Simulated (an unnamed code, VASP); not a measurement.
# AlAs: VASP beside the unnamed code

Wanted: the spread between two codes on one cell, functional and k mesh.

Main program and level: unnamed code; plane waves, with VASP 6.6.1 beside it; relaxation of cell and atoms at LDA and relaxation of cell and atoms at PBE.

**1. Set-up**

Symmetry: F-43m, No. 216, cubic system. The conventional cell has a = 5.661 Å, b = 5.661 Å, c = 5.661 Å, α = 90.00°, β = 90.00°, γ = 90.00°. Nearest to As lie 4 Al at 2.45 Å. Nearest to Al lie 4 As at 2.45 Å. Farther neighbours are not listed.

Coordinates:

```cif
data_structure
_symmetry_space_group_name_H-M 'F-43m'
_symmetry_Int_Tables_number 216
_cell_length_a 5.6608
_cell_length_b 5.6608
_cell_length_c 5.6608
_cell_angle_alpha 90.000
_cell_angle_beta 90.000
_cell_angle_gamma 90.000
_cell_volume 181.40
loop_
_atom_site_label
_atom_site_type_symbol
_atom_site_symmetry_multiplicity
_atom_site_Wyckoff_symbol
_atom_site_fract_x
_atom_site_fract_y
_atom_site_fract_z
_atom_site_occupancy
As1 As 4 c 0.25000 0.25000 0.25000 1
Al1 Al 4 a 0.00000 0.00000 0.00000 1
```

**2. The unnamed code: relaxation of cell and atoms, LDA**

The unnamed code runs on its default PAW (the set named soft_2) files.

The relaxed volume is the usual yardstick between codes: its relative difference is about their pressure difference at one cell divided by the bulk modulus.

input.yaml

```yaml
crystal:
  lattice:
    - [0.0, 2.8304, 2.8304]
    - [2.8304, 0.0, 2.8304]
    - [2.8304, 2.8304, 0.0]
  atoms:
    - { symbol: As, position: [0.75, 0.75, 0.75] }
    - { symbol: Al, position: [0.0, 0.0, 0.0] }
hamiltonian:
  xc: lda
  pseudopotentials: { kind: paw }
kpoints:
  mp_grid: { grid: [10, 10, 10] }
scf:
  occupations: { method: gaussian, width: 0.03 }
relax:
  f_tol: 0.01
  max_steps: 60
  cell: { stress_tol: 0.05 }
output:
  forces: true
  stress: true
```

Started as:

```
> dft run input.yaml --threads 4 --pin off --max-ram 9216MiB --backend cpu --events-out ev --progress --plain --runs-dir out
```

Numbers of over 12 decimals in the logs are rounded to 6 here.

Log:

```text
Engine: dft, aarch64-unknown-linux-gnu
Pseudopotentials: kind: paw
Pseudopotential: As, paw, valence charge 15, recommended cutoff 420 eV (normal), As.paw
Pseudopotential: Al, paw, valence charge 3, recommended cutoff 420 eV (normal), Al.paw
Functional definition: SPW92
  exchange = slater_x
  correlation = pw_c
Crystal: 2 atoms, lattice volume = 45.350 Å³
Basis set: ecut = 420 eV, 893 PW (Γ)
Bands: 13, of which v1, the nominal top of the filled ones, is band 9 counted from 1 (8 counted from 0)
Symmetry: 24 space group operations
Space group: F-43m (ITA 216), of the structure as read, at distance tolerance 3.6e-5 Å
k-points: 47 of 1000 (time reversal used)
Non-local potential: As, projectors of the file, l = 0: 2, l = 1: 2, l = 2: 3, l = 3: 1
Non-local potential: Al, projectors of the file, l = 0: 2, l = 1: 2, l = 2: 1
PAW form: soft (Blöchl's): semilocal exchange-correlation on the pseudo side does not see the compensation charge
PAW frozen core: As, regenerated for the run's functional, and the local potential with it (the file was generated under x = pbe(κ = 0.804, μ = 0.219515), c = pbe(β = 0.066725))
PAW frozen core: Al, regenerated for the run's functional, and the local potential with it (the file was generated under x = pbe(κ = 0.804, μ = 0.219515), c = pbe(β = 0.066725))
PAW one-centre angular grid: As, 590 points (default); XC on 64 Gauss nodes
PAW one-centre angular grid: Al, 110 points (default); XC on 64 Gauss nodes
Initial density: superposition of atomic densities (neutral atoms: chi_scale 0, normalization atom), corrected by the library's trained network
Initial wavefunctions: pseudopotential atomic-orbital guess
Functional: x = slater, c = lda
SCF iter   1: F=—  HF=-5287.489710 eV  |F-HF|=—  |Δ(HF+E_count)|=         —  Δρ=4.04e-3  dr2=4.12e-3  ethr=1.77e-3  ⟨swp⟩=5.9  Hψ=3777  notcnv=0
preconditioner: auto → none  [insulator: Δε(μ)=1.341 eV  Ē_g=9.854 eV  σ=0.030 eV  W_gap=1.00  n_scr=14 (ndim 8)  ℏωp=15.6 eV  f_vac=0.006  D(μ)=0.00/eV (n_scr^D=0)  ε∞_Penn≈3.5]
SCF iter   2: F=—  HF=-5287.488681 eV  |F-HF|=—  |Δ(HF+E_count)|=   1.03e-3  Δρ=2.01e-3  dr2=8.77e-4  ethr=2.29e-5  ⟨swp⟩=2.0  Hψ=1092  notcnv=0
SCF iter   3: F=—  HF=-5287.488576 eV  |F-HF|=—  |Δ(HF+E_count)|=   1.06e-4  Δρ=2.10e-4  dr2=2.89e-5  ethr=4.87e-6  ⟨swp⟩=1.0  Hψ=611  notcnv=0
SCF iter   4: F=—  HF=-5287.488568 eV  |F-HF|=—  |Δ(HF+E_count)|=   7.19e-6  Δρ=2.76e-5  dr2=3.11e-7  ethr=1.61e-7  ⟨swp⟩=2.0  Hψ=754  notcnv=0
SCF iter   5: F=—  HF=-5287.488568 eV  |F-HF|=—  |Δ(HF+E_count)|=   9.98e-8  Δρ=9.26e-6  dr2=4.70e-8  ethr=1.73e-9  ⟨swp⟩=2.0  Hψ=1034  notcnv=0
SCF iter   6: F=-5287.488568 eV  HF=-5287.488568 eV  |F-HF|=8.71e-9  |Δ(HF+E_count)|=   8.03e-8  Δρ=2.88e-6  dr2=3.93e-9  ethr=2.61e-10  ⟨swp⟩=4.0  Hψ=1868  notcnv=0
SCF 1 converged in 6 iterations: F = -5287.488568 eV  dr2 = 3.93e-9
  greatest PAW one-centre occupation: 0.999 electrons in one spin orbital (limit 2), on the As atom at site 0 (counted from 0), in its partial waves of l = 2
relax step   1: F+E_penalty+E_count = -5287.48856819 eV  Δ(F+E_penalty+E_count) = +0.000e0 eV  max|allowed force component| = 9.888e-17 eV/Å  Δτ_max = 0.0000 Å  P = -1.227 GPa  Ω = 45.350 Å³  (6 SCF iters, dr2 threshold 1.00e-7 eV, accepted)
[...]
relax step   2: F+E_penalty+E_count = -5287.49158747 eV  Δ(F+E_penalty+E_count) = -3.019e-3 eV  max|allowed force component| = 4.301e-17 eV/Å  Δτ_max = 0.0000 Å  P = -0.163 GPa  Ω = 44.692 Å³  energy of the carried Pulay correction = +1.373e-4 eV  (4 SCF iters, dr2 threshold 2.00e-7 eV, accepted)
[...]
relax step   3: F+E_penalty+E_count = -5287.49165786 eV  Δ(F+E_penalty+E_count) = -7.038e-5 eV  max|allowed force component| = 3.036e-17 eV/Å  Δτ_max = 0.0000 Å  P = +0.004 GPa  Ω = 44.592 Å³  energy of the carried Pulay correction = +1.583e-4 eV  (4 SCF iters, dr2 threshold 6.68e-8 eV, accepted)
[...]
relax step   4: F+E_penalty+E_count = -5287.49151172 eV  Δ(F+E_penalty+E_count) = +1.461e-4 eV  max|allowed force component| = 2.851e-17 eV/Å  Δτ_max = 0.0000 Å  P = -0.000 GPa  Ω = 44.592 Å³  stress off target by 1.24e-4 GPa  SCF on the basis re-selected at this cell (its energy is not comparable with the rows above)  (5 SCF iters)
basis re-selected at this cell: Δ(F+E_penalty+E_count) = +1.461e-4 eV, ΔP = -0.005 GPa vs the last step (what re-selecting the basis moved, of the pressure what is left beyond the Pulay correction that the steps carried, after the strain that the cell walked since its last selection, with what the two solves' SCF thresholds leave and, on support functions, any second-order correction that the steps lacked; it is no m [...]
SCF converged after 5 iterations
Free energy (F): -5287.491512 eV
Harris-Foulkes:  -5287.491512 eV  (|F-HF|=0.00e0)
Internal energy: -5287.491512 eV  (E = F + TS)
E sigma→0 (E₀):  -5287.491512 eV
Fermi energy:    6.967124 eV
--- Per-component energies (eV) ---
  E_band       = -269.498342
  E_kinetic    = 127.803210
  E_local      = -2109.408948  (includes V_loc(G=0)·N_el)
  E_nonlocal   = -654.074218
  E_hartree    = 1126.692320
  E_xc         = -118.630044
  E_vxc        = -109.350175  (∫ρ·V_xc dr)
  E_paw        = -2197.472512  (= ΣΔE_a)
  E_vpaw       = 222.147144  (= ΣTr[D̂ρ^β])
  E_aug_tail   = 0.000003  (compensation charges beyond the density's cutoff)
  E_ewald      = -1464.532269
  E_core_change = 2.130947  (= ΣΔE_core)
  E_smearing   = -0.000000  (= −TS)
  E_closure    = -0.000000  (closes the sum)
  Σ components = -5287.491512   (vs F -5287.491512, Δ=0.00e0)
--- Forces (eV/Å), atoms counted from 1 ---
  atom   1  As     0.00000000     0.00000000    -0.00000000
  atom   2  Al     0.00000000     0.00000000     0.00000000
  max |Σ_I F_I| component: 5.86e-17 eV/Å
--- Stress (GPa, compression-positive) ---
       -0.000124       0.000000       0.000000
        0.000000      -0.000124       0.000000
        0.000000       0.000000      -0.000124
  P = ⅓ Tr σ = -0.0001 GPa (-0.001 kbar)
--- Relaxed structure (3 steps of the walk, 3 accepted, 1 SCFs on fresh bases) ---
  F+E_penalty+E_count = -5287.49151172 eV   max|allowed force component| = 2.851e-17 eV/Å   (the final SCF, on the basis selected at the relaxed cell)
  cell:  # Å, volume = 44.5925 Å³
    - [0, 2.814560, 2.814560]
    - [2.814560, 0, 2.814560]
    - [2.814560, 2.814560, 0]
  atoms:
    - { symbol: As, position: [0.750000, 0.750000, 0.750000] }
    - { symbol: Al, position: [0, 0, 0] }
```

Elapsed: 2.4 s, on 4 threads of Arm Neoverse V1, shared host; peak memory 0.34 GiB; 8.4 s of CPU time.

**3. VASP: relaxation of cell and atoms, LDA**

The same cell, functional (in two slightly different forms), mesh and smearing now go to VASP, with its own data sets and cutoff.

Lines of VASP's logs that name or quote its potential files are left out.

INCAR

```
SYSTEM = AlAs
PREC = Accurate
ENCUT = 450
EDIFF = 1E-07
NELM = 100
ISMEAR = 0
SIGMA = 0.03
LREAL = .FALSE.
ALGO = Normal
GGA = CA
NBANDS = 10
LORBIT = 11
LWAVE = .FALSE.
LCHARG = .FALSE.
KPAR = 2
IBRION = 2
NSW = 50
ISIF = 3
EDIFFG = -0.002
```

POSCAR

```
AlAs
1.0
    0.0000000000      2.8304000000      2.8304000000
    2.8304000000      0.0000000000      2.8304000000
    2.8304000000      2.8304000000      0.0000000000
As Al
1 1
Direct
    0.7500000000      0.7500000000      0.7500000000
    0.0000000000      0.0000000000      0.0000000000
```

KPOINTS

```
Automatic mesh
0
Gamma
10 10 10
0 0 0
```

Potentials, in the order of the species: As and Al (LDA family, release 64).

Started as:

```
> mpirun -np 2 vasp_std
```

Log:

```text
[banner, memory and clock lines left out]
running    2 mpi-ranks, on    1 nodes
 distrk:  each k-point on    1 cores,    2 groups
 distr:  one band on    1 cores,    1 groups

 POSCAR found type information on POSCAR AsAl
 POSCAR found :  2 types and       2 ions
 LDA part: xc-table for (Slater(with rela. corr.)+CA(PZ))
 , standard interpolation
 POSCAR, INCAR and KPOINTS ok, starting setup
 FFT: planning ... GRIDC
 FFT: planning ... GRID_SOFT
 FFT: planning ... GRID
 WAVECAR not read
 entering main loop
       N       E                     dE             d eps       ncg     rms          rms(c)
DAV:   1     0.117252197217E+02    0.11725E+02   -0.28768E+03   964   0.534E+02
DAV:   2    -0.100314073364E+02   -0.21757E+02   -0.20828E+02  1226   0.875E+01
DAV:   3    -0.108242145284E+02   -0.79281E+00   -0.79182E+00  1176   0.174E+01
DAV:   4    -0.108293570269E+02   -0.51425E-02   -0.51421E-02  1104   0.165E+00
DAV:   5    -0.108294224465E+02   -0.65420E-04   -0.65419E-04  1150   0.174E-01    0.336E+00
DAV:   6    -0.105738656881E+02    0.25556E+00   -0.42949E-01  1000   0.252E+00    0.189E+00
DAV:   7    -0.105177759570E+02    0.56090E-01   -0.18914E-01  1120   0.177E+00    0.663E-01
DAV:   8    -0.105141626162E+02    0.36133E-02   -0.13576E-02  1000   0.567E-01    0.927E-02
DAV:   9    -0.105141208780E+02    0.41738E-04   -0.77069E-04  1050   0.149E-01    0.428E-02
DAV:  10    -0.105141334461E+02   -0.12568E-04   -0.35848E-05  1032   0.328E-02    0.104E-02
DAV:  11    -0.105141346738E+02   -0.12277E-05   -0.25884E-06  1120   0.949E-03    0.594E-03
DAV:  12    -0.105141343383E+02    0.33547E-06   -0.15071E-06  1018   0.499E-03    0.128E-03
DAV:  13    -0.105141343417E+02   -0.33116E-08   -0.38480E-08   544   0.135E-03
   1 F= -.10514134E+02 E0= -.10514134E+02  d E =-.105141E+02
 curvature:   0.00 expect dE= 0.000E+00 dE for cont linesearch  0.000E+00
 trial: gam= 0.00000 g(F)=  0.309E-47 g(S)=  0.481E-02 ort = 0.000E+00 (trialstep = 0.100E+01)
 search vector abs. value=  0.481E-02
 bond charge predicted
       N       E                     dE             d eps       ncg     rms          rms(c)
DAV:   1    -0.105197889479E+02   -0.56546E-02   -0.10498E-01   994   0.152E+00    0.318E-01
DAV:   2    -0.105162325446E+02    0.35564E-02   -0.69272E-03   986   0.397E-01    0.154E-01
DAV:   3    -0.105153598918E+02    0.87265E-03   -0.30892E-03  1002   0.237E-01    0.598E-02
DAV:   4    -0.105153067734E+02    0.53118E-04   -0.11803E-04  1008   0.575E-02    0.359E-02
DAV:   5    -0.105152935233E+02    0.13250E-04   -0.17628E-05  1066   0.205E-02    0.175E-02
DAV:   6    -0.105152934177E+02    0.10567E-06   -0.45942E-07  1050   0.450E-03    0.385E-03
DAV:   7    -0.105152933898E+02    0.27864E-07   -0.14446E-07   530   0.164E-03
   2 F= -.10515293E+02 E0= -.10515293E+02  d E =-.115905E-02
 trial-energy change:   -0.001159  1 .order   -0.001134   -0.004813    0.002545
 step:   0.6587(harm=  0.6541)  dis= 0.00000  next Energy=   -10.515727 (dE=-0.159E-02)
 bond charge predicted
       N       E                     dE             d eps       ncg     rms          rms(c)
DAV:   1    -0.105162521135E+02   -0.95870E-03   -0.12161E-02   994   0.514E-01    0.108E-01
DAV:   2    -0.105158370976E+02    0.41502E-03   -0.82146E-04   986   0.137E-01    0.521E-02
DAV:   3    -0.105157360273E+02    0.10107E-03   -0.35753E-04  1006   0.807E-02    0.194E-02
DAV:   4    -0.105157296561E+02    0.63712E-05   -0.13957E-05  1006   0.197E-02    0.117E-02
DAV:   5    -0.105157281672E+02    0.14889E-05   -0.20276E-06  1058   0.695E-03    0.586E-03
DAV:   6    -0.105157281565E+02    0.10667E-07   -0.47943E-08   550   0.153E-03
   3 F= -.10515728E+02 E0= -.10515728E+02  d E =-.159381E-02
 curvature:  -0.33 expect dE=-0.156E-07 dE for cont linesearch -0.156E-07
 trial: gam=-0.00314 g(F)=  0.388E-47 g(S)=  0.477E-07 ort = 0.151E-04 (trialstep = 0.932E+00)
 search vector abs. value=  0.100E-09
 reached required accuracy - stopping structural energy minimisation
```

Hardware: 2 MPI ranks of Intel Xeon Platinum 8259CL at 2.50GHz (Skylake/Cascade Lake), shared host.

Parts of OUTCAR (step 3):

```text
ion  position               nearest neighbor table
   1  0.750  0.750  0.750-   2 2.45   2 2.45   2 2.45   2 2.45
   2  0.000  0.000  0.000-   1 2.45   1 2.45   1 2.45   1 2.45

  LATTYP: Found a face centered cubic cell.
 ALAT       =     5.6608000000

 Subroutine GETGRP returns: Found 24 space group operations
 (whereof 24 operations were pure point group operations)

The static configuration has the point symmetry T_d .

 Found     47 irreducible k-points:

   k-points           NKPTS =     47   k-points in BZ     NKDIM =     47   number of bands    NBANDS=     10

   dimension x,y,z NGX =    28 NGY =   28 NGZ =   28
   dimension x,y,z NGXF=    56 NGYF=   56 NGZF=   56

   ENCUT  =  450.0 eV  33.07 Ry    5.75 a.u.   6.92  6.92  6.92*2*pi/ulx,y,z

   NELECT =       8.0000    total number of electrons

 k-points in reciprocal lattice and weights: Automatic mesh
   0.00000000  0.00000000  0.00000000       0.001
   0.10000000  0.00000000  0.00000000       0.008
   0.20000000  0.00000000  0.00000000       0.008
   0.30000000  0.00000000  0.00000000       0.008
   0.40000000  0.00000000  0.00000000       0.008
   0.50000000  0.00000000  0.00000000       0.004
   0.10000000  0.10000000  0.00000000       0.006
   0.20000000  0.10000000  0.00000000       0.024
   0.30000000  0.10000000  0.00000000       0.024
[...]
-0.30000000  0.40000000  0.20000000       0.024
  -0.30000000  0.50000000  0.20000000       0.012

 average (electrostatic) potential at core
       1 -52.8950       2 -74.2544

 E-fermi :   4.0387

 k-point     1 :       0.0000    0.0000    0.0000
  band No.  band energies     occupation
      1      -8.0756      2.00000
      2       3.8878      2.00000
      3       3.8878      2.00000
      4       3.8878      2.00000
      5       5.8691      0.00000
      6       8.1553      0.00000
      7       8.1553      0.00000
      8       8.1553      0.00000
      9      12.5845      0.00000
    ...

 k-point     2 :       0.1000    0.0000    0.0000
  band No.  band energies     occupation
      1      -7.9758      2.00000
      2       2.8305      2.00000
      3       3.7787      2.00000
      4       3.7787      2.00000
      5       6.5220      0.00000
      6       8.3487      0.00000
      7       8.3487      0.00000
      8       8.3509      0.00000
      9      12.4617      0.00000
    ...

 k-point     3 :       0.2000    0.0000    0.0000
  band No.  band energies     occupation
      1      -7.6897      2.00000
      2       1.2182      2.00000
      3       3.5334      2.00000
      4       3.5334      2.00000
      5       6.5912      0.00000
      6       8.6969      0.00000
      7       8.6969      0.00000
      8       9.5256      0.00000
      9      12.0685      0.00000
    ...

  Total       -0.0008116     -0.0008116     -0.0008116      0.0000000      0.0000000     -0.0000000
  in kB       -0.0290299     -0.0290299     -0.0290299      0.0000000      0.0000000     -0.0000000
  external PRESSURE =      -0.0290299 kB  Pullay stress =       0.0000000 kB

  energy-cutoff  :      450.00
  volume of cell :       44.79
      direct lattice vectors                 reciprocal lattice vectors
    -0.000000000  2.818801990  2.818801990    -0.177380320  0.177380320  0.177380320
     2.818801990  0.000000000  2.818801990     0.177380320 -0.177380320  0.177380320
     2.818801990  2.818801990  0.000000000     0.177380320  0.177380320 -0.177380320

 POSITION                                       TOTAL-FORCE (eV/Angst)
 -----------------------------------------------------------------------------------
      4.22820      4.22820      4.22820        -0.000000     -0.000000     -0.000000
      0.00000      0.00000      0.00000         0.000000      0.000000      0.000000
 -----------------------------------------------------------------------------------
    total drift:                               -0.000000     -0.000000     -0.000000

  FREE ENERGIE OF THE ION-ELECTRON SYSTEM (eV)
  ---------------------------------------------------
  free  energy   TOTEN  =       -10.5157281565 eV

  energy  without entropy=      -10.5157281565  energy(sigma->0) =      -10.51572816

 reached required accuracy - stopping structural energy minimisation

 total charge
# of ion       s       p       d       tot
------------------------------------------
    1        1.202   1.699   0.025   2.925
    2        0.412   0.379   0.000   0.791
--------------------------------------------------
tot          1.614   2.078   0.025   3.716

[... 3 further parts left out ...]
```

The gap is read on the k-mesh alone, so it is an upper bound where the band edges lie off the mesh. The run keeps the 24 symmetry operations of its start, so it cannot find a distortion of lower symmetry.

(Continued in part 2 of 2.)

[Lines on the potential files, build, host, timing and source positions are cut from VASP's logs without a mark.]

[Logs are printed without paths, hosts, clocks, repeated set-up lines and the standing remarks that a program may print on its own settings, such as how far it seeks lower states.]

[Hosts, paths, dates, database ids (printed as entryN), source tags and the programs' standing remarks are cut or masked in the printed files.]
